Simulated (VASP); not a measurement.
# MoS₂, transport in the constant relaxation-time approximation: which settings are enough?

MoS₂, P6_3/mmc (no. 194), 6 atoms in the cell. PBEsol, Boltzmann transport, constant relaxation time; PAW potentials Mo_sv, S (PBE set). VASP 6.6.1.

Wanted: electron mobility at 300 K within 4 %; hole mobility at 300 K within 4 %; Seebeck coefficient under electron doping at 300 K within 3 %; Seebeck coefficient under hole doping at 300 K within 3 %.

POSCAR:
```
MoS2
1.0
    3.1690000000      0.0000000000      0.0000000000
   -1.5845000000      2.7444345046      0.0000000000
    0.0000000000      0.0000000000     12.3240000000
Mo S
2 4
Direct
    0.6666666667      0.3333333333      0.7500000000
    0.3333333333      0.6666666667      0.2500000000
    0.6666666667      0.3333333333      0.3770000000
    0.3333333333      0.6666666667      0.8770000000
    0.6666666667      0.3333333333      0.1230000000
    0.3333333333      0.6666666667      0.6230000000
```

The series start from Dense mesh (KPOINTS_ELPH): 23x23x6; TRANSPORT_NEDOS and ELPH_FERMI_NEDOS together: 2001; Mesh of the SCF: 7x7x2; Cutoff ENCUT (eV): 420; ELPH_NBANDS: 8 empty; ELPH_ISMEAR: -24; PREC: Accurate; KPAR: 4. Each series keeps the choices made before it, and each single choice may use up half of a tolerance.

## Dense mesh (KPOINTS_ELPH)

| Dense mesh (KPOINTS_ELPH) | Electron mobility at 300 K (cm^2/(V s)) | Hole mobility at 300 K (cm^2/(V s)) | Seebeck coefficient under electron doping at 300 K (uV/K) | Seebeck coefficient under hole doping at 300 K (uV/K) | SCF iterations | Time (s) |
|---|---|---|---|---|---|---|
| 10x10x3 | 81.69 | 47.87 | -905.3 | 779.7 | 19 | 36 |
| 13x13x3 | 65.33 | 48.12 | -905.5 | 815.4 | 19 | 47 |
| 18x18x4 | 45.66 | 43.7 | -931.8 | 824.5 | 19 | 82 |
| 23x23x6 | 38.06 | 38.07 | -953.6 | 829.1 | 19 | 136 |
| 31x31x7 | 33.07 | 32.61 | -961.1 | 837.4 | 19 | 212 |
| 42x42x10 (reference) | 30 | 29.45 | -967.8 | 844.3 | 19 | 593 |

Chosen: 42x42x10; the next looser run is off by more than half of the tolerance, so convergence isn't shown beyond this value.

## TRANSPORT_NEDOS and ELPH_FERMI_NEDOS together

| TRANSPORT_NEDOS and ELPH_FERMI_NEDOS together | Electron mobility at 300 K (cm^2/(V s)) | Hole mobility at 300 K (cm^2/(V s)) | Seebeck coefficient under electron doping at 300 K (uV/K) | Seebeck coefficient under hole doping at 300 K (uV/K) | SCF iterations | Time (s) |
|---|---|---|---|---|---|---|
| 51 | 49.57 | 35.03 | -647.5 | 647.5 | 19 | 580 |
| 101 | 39.22 | 30.51 | -764.5 | 761.5 | 19 | 567 |
| 201 | 29.86 | 29.55 | -881.6 | 805.5 | 19 | 570 |
| 501 | 30.22 | 29.5 | -942.4 | 835.8 | 19 | 582 |
| 1001 | 30.19 | 29.48 | -961 | 842.2 | 19 | 495 |
| 2001 | 30 | 29.45 | -967.8 | 844.3 | 19 | 593 |
| 5001 (reference) | 29.96 | 29.44 | -970.5 | 845.2 | 19 | 647 |

Chosen: 1001, the loosest value from which every tighter one stays within half of the tolerance.

## All choices together

| Input | Electron mobility at 300 K (cm^2/(V s)) | Hole mobility at 300 K (cm^2/(V s)) | Seebeck coefficient under electron doping at 300 K (uV/K) | Seebeck coefficient under hole doping at 300 K (uV/K) | Time (s) |
|---|---|---|---|---|---|
| defaults, no KPOINTS_ELPH (naive) | 65.44 | 26.59 | -534.4 | 589.2 | 8.3 |
| chosen settings | 30.19 | 29.48 | -961 | 842.2 | 495 |
| reference settings throughout | 29.96 | 29.44 | -970.5 | 845.2 | 647 |

The chosen settings stay within the tolerance of the reference run, but the reference itself isn't shown to be converged in: Dense mesh (KPOINTS_ELPH), Mesh of the SCF, Cutoff ENCUT (eV), ELPH_NBANDS, ELPH_ISMEAR.

## The input

INCAR:
```
PREC = Accurate ; ENCUT = 420
EDIFF = 1E-8 ; LREAL = False
LASPH = True ; LWAVE = False
LCHARG = False ; ALGO = Normal
NELM = 100 ; ISMEAR = 0
SIGMA = 0.01 ; EFERMI = MIDGAP
GGA = PS ; ELPH_MODE = TRANSPORT
ELPH_SCATTERING_APPROX = CRTA ; TRANSPORT_RELAXATION_TIME = 1E-14
ELPH_ISMEAR = -24 ; ELPH_SELFEN_TEMPS = 100 200 300 400 500
ELPH_SELFEN_CARRIER_DEN = -1e19 -1e18 -1e16 1e16 1e18 1e19 ; TRANSPORT_NEDOS = 1001
ELPH_FERMI_NEDOS = 1001 ; KPAR = 4
ELPH_NBANDS = 34
```

KPOINTS:
```
Automatic mesh
0
Gamma
  7 7 2
  0 0 0
```

KPOINTS_ELPH:
```
Automatic mesh
0
Gamma
  42 42 10
  0 0 0
```

Commands:
```
cat potpaw_PBE.64/Mo_sv/POTCAR potpaw_PBE.64/S/POTCAR > POTCAR
mpirun -np 4 vasp_std > vasp.out
```

Limits: Conductivity, mobility and heat conductivity scale with the typed relaxation time, here the same at all temperatures, so the change of scattering with temperature is missing; mobilities and Seebeck coefficients hold at 1e+16 electrons or 1e+16 holes per cm3, the lowest densities typed; the run on default settings misses them and stands at 3e+17 and 2e+16.

The chosen input took VASP 6.6.1 495 s on 4 cores (Intel Xeon Platinum 8259CL @ 2.50GHz (Skylake/Cascade Lake)), a shared host.
